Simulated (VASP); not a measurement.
# CuC23 (a cell with a defect) in VASP: a series of runs

One crystal, CuC23 (a cell with a defect), is run at these levels: PBEsol+U; tasks: single point, relaxation of the atoms.

Program: VASP 6.6.1. These are calculated values, not measurements. Logs are shortened: lines on timing, memory, paths and dates and some standing lists are left out, and cuts for length are marked.

## Step 1: The structure

The cell holds a defect, 24 atoms: a = 7.566 Å, b = 5.044 Å, c = 5.044 Å, α = 60.00°, β = 60.00°, γ = 60.00°.

## Step 2: Single point, PBEsol+U, collinear spin, ferromagnetic start

INCAR

```
SYSTEM = CuC23
PREC = Accurate
ENCUT = 450
EDIFF = 1E-5
ISMEAR = 0
SIGMA = 0.03
LREAL = Auto
LASPH = .True.
NELM = 120
ALGO = Normal
ISIF = 2
LWAVE = .False.
LCHARG = .False.
ISPIN = 2
MAGMOM = 3 0 0 0 0 0 0 0 0 0 0 0 0 0 0 0 0 0 0 0 0 0 0 0
LORBIT = 11
NUPDOWN = 3
LMAXMIX = 4
LDAU = .True.
LDAUTYPE = 2
LDAUL = 2 -1
LDAUU = 5 0
LDAUJ = 0 0
LDAUPRINT = 1
GGA = PS
KPAR = 4
```

KPOINTS

```
Automatic mesh
0
Gamma
  3 4 4
  0 0 0
```

POSCAR

```
CuC23
1.0
    0.0000000000      5.3503200000      5.3503200000
    3.5668800000      0.0000000000      3.5668800000
    3.5668800000      3.5668800000      0.0000000000
Cu C
1 23
Direct
    0.0000000000      0.0000000000      0.0000000000
    0.0000000000      0.0000000000      0.5000000000
    0.0000000000      0.5000000000      0.0000000000
    0.0000000000      0.5000000000      0.5000000000
    0.3333330000      0.0000000000      0.0000000000
    0.3333330000      0.0000000000      0.5000000000
    0.3333330000      0.5000000000      0.0000000000
    0.3333330000      0.5000000000      0.5000000000
    0.6666670000      0.0000000000      0.0000000000
    0.6666670000      0.0000000000      0.5000000000
    0.6666670000      0.5000000000      0.0000000000
    0.6666670000      0.5000000000      0.5000000000
    0.0833333333      0.1250000000      0.1250000000
    0.0833333333      0.1250000000      0.6250000000
    0.0833333333      0.6250000000      0.1250000000
    0.0833333333      0.6250000000      0.6250000000
    0.4166663333      0.1250000000      0.1250000000
    0.4166663333      0.1250000000      0.6250000000
    0.4166663333      0.6250000000      0.1250000000
    0.4166663333      0.6250000000      0.6250000000
    0.7500003333      0.1250000000      0.1250000000
    0.7500003333      0.1250000000      0.6250000000
    0.7500003333      0.6250000000      0.1250000000
    0.7500003333      0.6250000000      0.6250000000
```

Potentials or basis: VASP PAW PBE potentials, release 64 (Cu, C).

On the command line:

```console
cat potpaw_PBE.64/Cu/POTCAR potpaw_PBE.64/C/POTCAR > POTCAR
mpirun -np 4 vasp_std > vasp.out
```

OUTCAR:

```text
SYSTEM = CuC23
   PREC = Accurate
   ENCUT = 450
   EDIFF = 1E-5
   ISMEAR = 0
   LREAL = Auto
   LASPH = .True.
   NELM = 120
   ISIF = 2
   ISPIN = 2
   LORBIT = 11
   NUPDOWN = 3
   GGA = PS

 ion  position               nearest neighbor table
   1  0.000  0.000  0.000-  21 1.54  13 1.54  15 1.54  14 1.54
   2  0.000  0.000  0.500-  22 1.54  14 1.54  16 1.54  13 1.54
   3  0.000  0.500  0.000-  23 1.54  15 1.54  16 1.54  13 1.54
   4  0.000  0.500  0.500-  24 1.54  16 1.54  14 1.54  15 1.54
   5  0.333  0.000  0.000-  13 1.54  17 1.54  18 1.54  19 1.54
   6  0.333  0.000  0.500-  14 1.54  18 1.54  17 1.54  20 1.54
[... 16 lines left out ...]
  23  0.750  0.625  0.125-   3 1.54  11 1.54   9 1.54  12 1.54
  24  0.750  0.625  0.625-   4 1.54  12 1.54  11 1.54  10 1.54

  LATTYP: Found a face centered orthorhombic cell.
 ALAT       =     5.0443300714
 B/A-ratio  =     1.7320508076
 C/A-ratio  =     2.4494897428

  Lattice vectors:

 A1 = (   0.0000000000,   5.3503200000,   5.3503200000)
 A2 = (  -3.5668800000,   1.7834400000,   5.3503200000)
 A3 = (   3.5668800000,  -0.0000000000,   3.5668800000)

Analysis of symmetry for initial positions (statically):
=====================================================================
 Subroutine PRICEL returns:
 Original cell was already a primitive cell.

 Routine SETGRP: Setting up the symmetry group for a
 face centered orthorhombic supercell.

 Subroutine GETGRP returns: Found  2 space group operations
 (whereof  2 operations were pure point group operations)
 out of a pool of  8 trial point group operations.

The static configuration has the point symmetry C_1h.

Analysis of symmetry for dynamics (positions and initial velocities):
=====================================================================
 Subroutine PRICEL returns:
 Original cell was already a primitive cell.

 Routine SETGRP: Setting up the symmetry group for a
 face centered orthorhombic supercell.

 Subroutine GETGRP returns: Found  2 space group operations
 (whereof  2 operations were pure point group operations)
 out of a pool of  8 trial point group operations.

The dynamic configuration has the point symmetry C_1h.

Analysis of structural, dynamic, and magnetic symmetry:
=====================================================================
 Subroutine PRICEL returns:
 Original cell was already a primitive cell.

 Routine SETGRP: Setting up the symmetry group for a
 face centered orthorhombic supercell.

 Subroutine GETGRP returns: Found  2 space group operations
 (whereof  2 operations were pure point group operations)
 out of a pool of  8 trial point group operations.

The overall configuration has the point symmetry C_1h.

 Subroutine INISYM returns: Found  2 space group operations
 (whereof  2 operations are pure point group operations),
 and found     1 'primitive' translations

----------------------------------------------------------------------------------------

                                     Primitive cell

  volume of cell :     136.1403

  direct lattice vectors                    reciprocal lattice vectors
     0.000000000  5.350320000  5.350320000    -0.093452354  0.093452354  0.093452354
     3.566880000  0.000000000  3.566880000     0.140178531 -0.140178531  0.140178531
     3.566880000  3.566880000  0.000000000     0.140178531  0.140178531 -0.140178531

  length of vectors
     7.566495107  5.044330071  5.044330071     0.161864226  0.242796338  0.242796338

  position of ions in fractional coordinates (direct lattice)
     0.000000000  0.000000000  0.000000000
     0.000000000  0.000000000  0.500000000
     0.000000000  0.500000000  0.000000000
     0.000000000  0.500000000  0.500000000
     0.333333000  0.000000000  0.000000000
     0.333333000  0.000000000  0.500000000
[... 16 lines left out ...]
     0.750000333  0.625000000  0.125000000
[... 146 lines left out ...]
   IVDW    =     0    specifies the selected vdW correction
   LEPSILON=     F    determine dielectric tensor
   LRPA    =     F    only Hartree local field effects (RPA)
 spin polarized calculation
 Gauss-broadening in eV      SIGMA  =   0.03
  energy-cutoff  :      450.00
  volume of cell :      136.14
 maximum number of plane-waves:      2968
 NGX is ok and might be reduce to    54
   NGX = 27   NGY = 17   NGZ = 17

atom =   1  type =  1  l = 2

 onsite density matrix

spin component  1

  1.0462  0.0009 -0.0013 -0.0006  0.0000
  0.0009  1.0460 -0.0006  0.0009  0.0010
 -0.0013 -0.0006  0.9841  0.0007 -0.0001
 -0.0006  0.0009  0.0007  1.0462  0.0012
  0.0000  0.0010 -0.0001  0.0012  0.9842

spin component  2

  0.8854 -0.0003  0.0013  0.0002  0.0000
 -0.0003  0.8846  0.0006 -0.0003 -0.0010
  0.0013  0.0006  0.9783 -0.0007  0.0001
  0.0002 -0.0003 -0.0007  0.8854 -0.0011
  0.0000 -0.0010  0.0001 -0.0011  0.9782

 occupancies and eigenvectors

  o =  0.8844  v =  0.0000  0.0000  0.0000  0.0000  0.0000 -0.2738 -0.9219  0.0075 -0.2738 -0.0130      0.0000  0.0000  0.0000  0.0000  0.0000  0.0000  0.0000  0.0000  0.0000  0.0000
  o =  0.8852  v =  0.0000  0.0000  0.0000  0.0000  0.0000  0.7070 -0.0000 -0.0153 -0.7070 -0.0088      0.0000  0.0000  0.0000  0.0000  0.0000  0.0000  0.0000  0.0000  0.0000  0.0000
  o =  0.8857  v =  0.0000  0.0000  0.0000  0.0000  0.0000  0.6519 -0.3873 -0.0021  0.6519  0.0037      0.0000  0.0000  0.0000  0.0000  0.0000  0.0000  0.0000  0.0000  0.0000  0.0000
  o =  0.9781  v =  0.0000  0.0000  0.0000  0.0000  0.0000  0.0069  0.0122  0.4999  0.0069 -0.8659      0.0000  0.0000  0.0000  0.0000  0.0000  0.0000  0.0000  0.0000  0.0000  0.0000
  o =  0.9784  v =  0.0000  0.0000  0.0000  0.0000  0.0000 -0.0125  0.0000 -0.8659  0.0125 -0.4999      0.0000  0.0000  0.0000  0.0000  0.0000  0.0000  0.0000  0.0000  0.0000  0.0000
  o =  0.9840  v =  0.0183  0.0000  0.8657 -0.0183  0.4998  0.0000  0.0000  0.0000  0.0000  0.0000      0.0000  0.0000  0.0000  0.0000  0.0000  0.0000  0.0000  0.0000  0.0000  0.0000
  o =  0.9842  v = -0.0109 -0.0186 -0.4999 -0.0109  0.8658  0.0000  0.0000  0.0000  0.0000  0.0000      0.0000  0.0000  0.0000  0.0000  0.0000  0.0000  0.0000  0.0000  0.0000  0.0000
  o =  1.0445  v =  0.5381 -0.6488  0.0002  0.5381 -0.0003  0.0000  0.0000  0.0000  0.0000  0.0000      0.0000  0.0000  0.0000  0.0000  0.0000  0.0000  0.0000  0.0000  0.0000  0.0000
  o =  1.0469  v = -0.7069  0.0000  0.0224  0.7069  0.0129  0.0000  0.0000  0.0000  0.0000  0.0000      0.0000  0.0000  0.0000  0.0000  0.0000  0.0000  0.0000  0.0000  0.0000  0.0000
  o =  1.0471  v =  0.4586  0.7607 -0.0120  0.4586  0.0209  0.0000  0.0000  0.0000  0.0000  0.0000      0.0000  0.0000  0.0000  0.0000  0.0000  0.0000  0.0000  0.0000  0.0000  0.0000

 number of electron     103.0000033 magnetization       3.0000002

 Free energy of the ion-electron system (eV)
  ---------------------------------------------------
  ext. energy  EPLUGINS =         0.00000000
  ---------------------------------------------------
  free energy    TOTEN  =      -209.27491681 eV

  energy without entropy =     -209.27491681  energy(sigma->0) =     -209.27491681

 E-fermi :   9.4887     XC(G=0): -13.6213

 val. band max:       12.4013531116   @ k =   0.0000   0.0000   0.0000
 cond. band min:       9.8059655960   @ k =   0.3333   0.5000   0.5000
 fundamental gap:     -2.5953875156
 Fermi energy:        12.5562117384

 spin component 1

 k-point     1 :       0.0000    0.0000    0.0000
  band No.  band energies     occupation
      1     -11.3745      1.00000
      2      -8.4499      1.00000
      3      -8.2977      1.00000
      4      -5.9350      1.00000
      5      -5.9029      1.00000
      6      -5.6992      1.00000
[... 1111 lines left out ...]
     62      18.3197      0.00000
     63      18.3227      0.00000
 Fermi energy:         9.4887321358

 spin component 2

 k-point     1 :       0.0000    0.0000    0.0000
  band No.  band energies     occupation
      1     -11.2446      1.00000
      2      -8.3459      1.00000
      3      -8.1004      1.00000
      4      -5.7174      1.00000
      5      -5.6878      1.00000
      6      -5.5679      1.00000
[... 1111 lines left out ...]
     62      18.4505      0.00000
     63      18.4917      0.00000
 [bands above 63 left out]

------------------------ aborting loop because EDIFF is reached ----------------------------------------

  FORCE on cell =-STRESS in cart. coord.  units (eV):
  Direction    XX          YY          ZZ          XY          YZ          ZX
  --------------------------------------------------------------------------------------
  -------------------------------------------------------------------------------------
  Total       27.7425137     27.7774641     27.7774641      0.2814973     -0.2406039      0.2814973
  in kB      326.4898174    326.9011340    326.9011340      3.3128213     -2.8315645      3.3128218
  external PRESSURE =     326.7640285 kB  Pullay stress =       0.0000000 kB

 VOLUME and BASIS-vectors are now :
 -----------------------------------------------------------------------------
  energy-cutoff  :      450.00
  volume of cell :      136.14
      direct lattice vectors                 reciprocal lattice vectors
     0.000000000  5.350320000  5.350320000    -0.093452354  0.093452354  0.093452354
     3.566880000  0.000000000  3.566880000     0.140178531 -0.140178531  0.140178531
     3.566880000  3.566880000  0.000000000     0.140178531  0.140178531 -0.140178531

 POSITION                                       TOTAL-FORCE (eV/Angst)
 -----------------------------------------------------------------------------------
      0.00000      0.00000      0.00000         0.065306     -0.082706     -0.082706
      1.78344      1.78344      0.00000        -0.019768      0.013369      0.073880
      1.78344      0.00000      1.78344        -0.019768      0.073880      0.013369
      3.56688      1.78344      1.78344        -0.070462      0.016468      0.016468
      0.00000      1.78344      1.78344         0.083860     -0.010979     -0.010979
      1.78344      3.56688      1.78344        -0.034501     -0.022897      0.050420
[... 16 lines left out ...]
      2.67516      4.45860      6.24204         0.065588     -0.076380     -0.067455
      4.45860      6.24204      6.24204         0.085999     -0.077935     -0.077935
 -----------------------------------------------------------------------------------
    total drift:                               -0.000066      0.000020      0.000021

  FREE ENERGIE OF THE ION-ELECTRON SYSTEM (eV)
  ---------------------------------------------------
  free  energy   TOTEN  =      -209.2749168108 eV

  energy  without entropy=     -209.2749168108  energy(sigma->0) =     -209.27491681

 total charge

# of ion       s       p       d       tot
------------------------------------------
    1        1.024   1.567   9.670  12.261
    2        0.831   1.726   0.000   2.557
    3        0.831   1.726   0.000   2.557
    4        0.831   1.726   0.000   2.557
    5        0.829   1.733   0.000   2.562
    6        0.829   1.733   0.000   2.562
[... 16 lines left out ...]
   23        0.828   1.742   0.000   2.569
   24        0.828   1.742   0.000   2.569
--------------------------------------------------
tot         20.243  41.732   9.670  71.645

 magnetization (x)

# of ion       s       p       d       tot
------------------------------------------
    1        0.013   0.672   0.489   1.174
    2        0.004   0.029   0.000   0.033
    3        0.004   0.029   0.000   0.033
    4        0.004   0.028   0.000   0.032
    5        0.004   0.023   0.000   0.027
    6        0.001   0.013   0.000   0.015
[... 16 lines left out ...]
   23        0.001   0.013   0.000   0.014
   24        0.001   0.012   0.000   0.013
--------------------------------------------------
tot          0.193   1.998   0.489   2.680
```

It took 5 min on 4 MPI ranks of Intel Xeon Platinum 8375C at 2.90GHz (Ice Lake), shared host; peak memory 0.4 GiB.

What came out:

- Free energy: -209.2749 eV
- Largest force: 13.295 eV/Å
- Net moment: 3.00 μB per cell
- Site moments: Cu +1.17; C +0.03, +0.01, +0.00, +0.02, +0.28, +0.08, +0.23 μB
- Valence electrons inside the program's atomic spheres: Cu 12.26; C 2.56, 2.57, 2.67

Forces in eV/Å, atoms in the order of the input:
```
Cu   0.065 -0.083 -0.083
C   -0.020  0.013  0.074
C   -0.020  0.074  0.013
C   -0.070  0.016  0.016
C    0.084 -0.011 -0.011
C   -0.035 -0.023  0.050
C   -0.035  0.050 -0.023
C   -0.029  0.013  0.013
C   -0.082  0.002  0.002
C    0.033  0.023 -0.019
C    0.033 -0.019  0.023
C   -0.044  0.032  0.032
C    7.484  7.645  7.645
C   -7.651 -7.450  7.658
C   -7.651  7.658 -7.450
C   -0.013  0.012  0.012
C   -0.096  0.019  0.019
C    0.113 -0.054 -0.039
C    0.113 -0.039 -0.054
C   -0.084  0.012  0.012
C    7.688 -7.669 -7.669
C    0.066 -0.067 -0.076
C    0.066 -0.076 -0.067
C    0.086 -0.078 -0.078
```

Eigenvalues of the final occupation matrices:
```csv
site,spin,trace,eigenvalues
site 1 d,1,5.11,0.98 0.98 1.04 1.05 1.05
site 1 d,2,4.61,0.88 0.89 0.89 0.98 0.98
```

Caveat: the k mesh is coarse (spacing up to 0.38 Å⁻¹), so the values aren't converged; the cutoff is under 1.25 times the usual one of these potentials, so pressure, stress and relaxed cells hold a basis-set (Pulay) error; the pressure on the cell as given is tens of GPa; the PAW data sets were made with another functional, which shifts forces and pressure a little; the total moment is fixed, so each spin has its own Fermi level; the U is typed as a test and isn't derived for this compound. The state reached can hang on the start; a lower one may exist.

(Continued in part 2 of 2.)
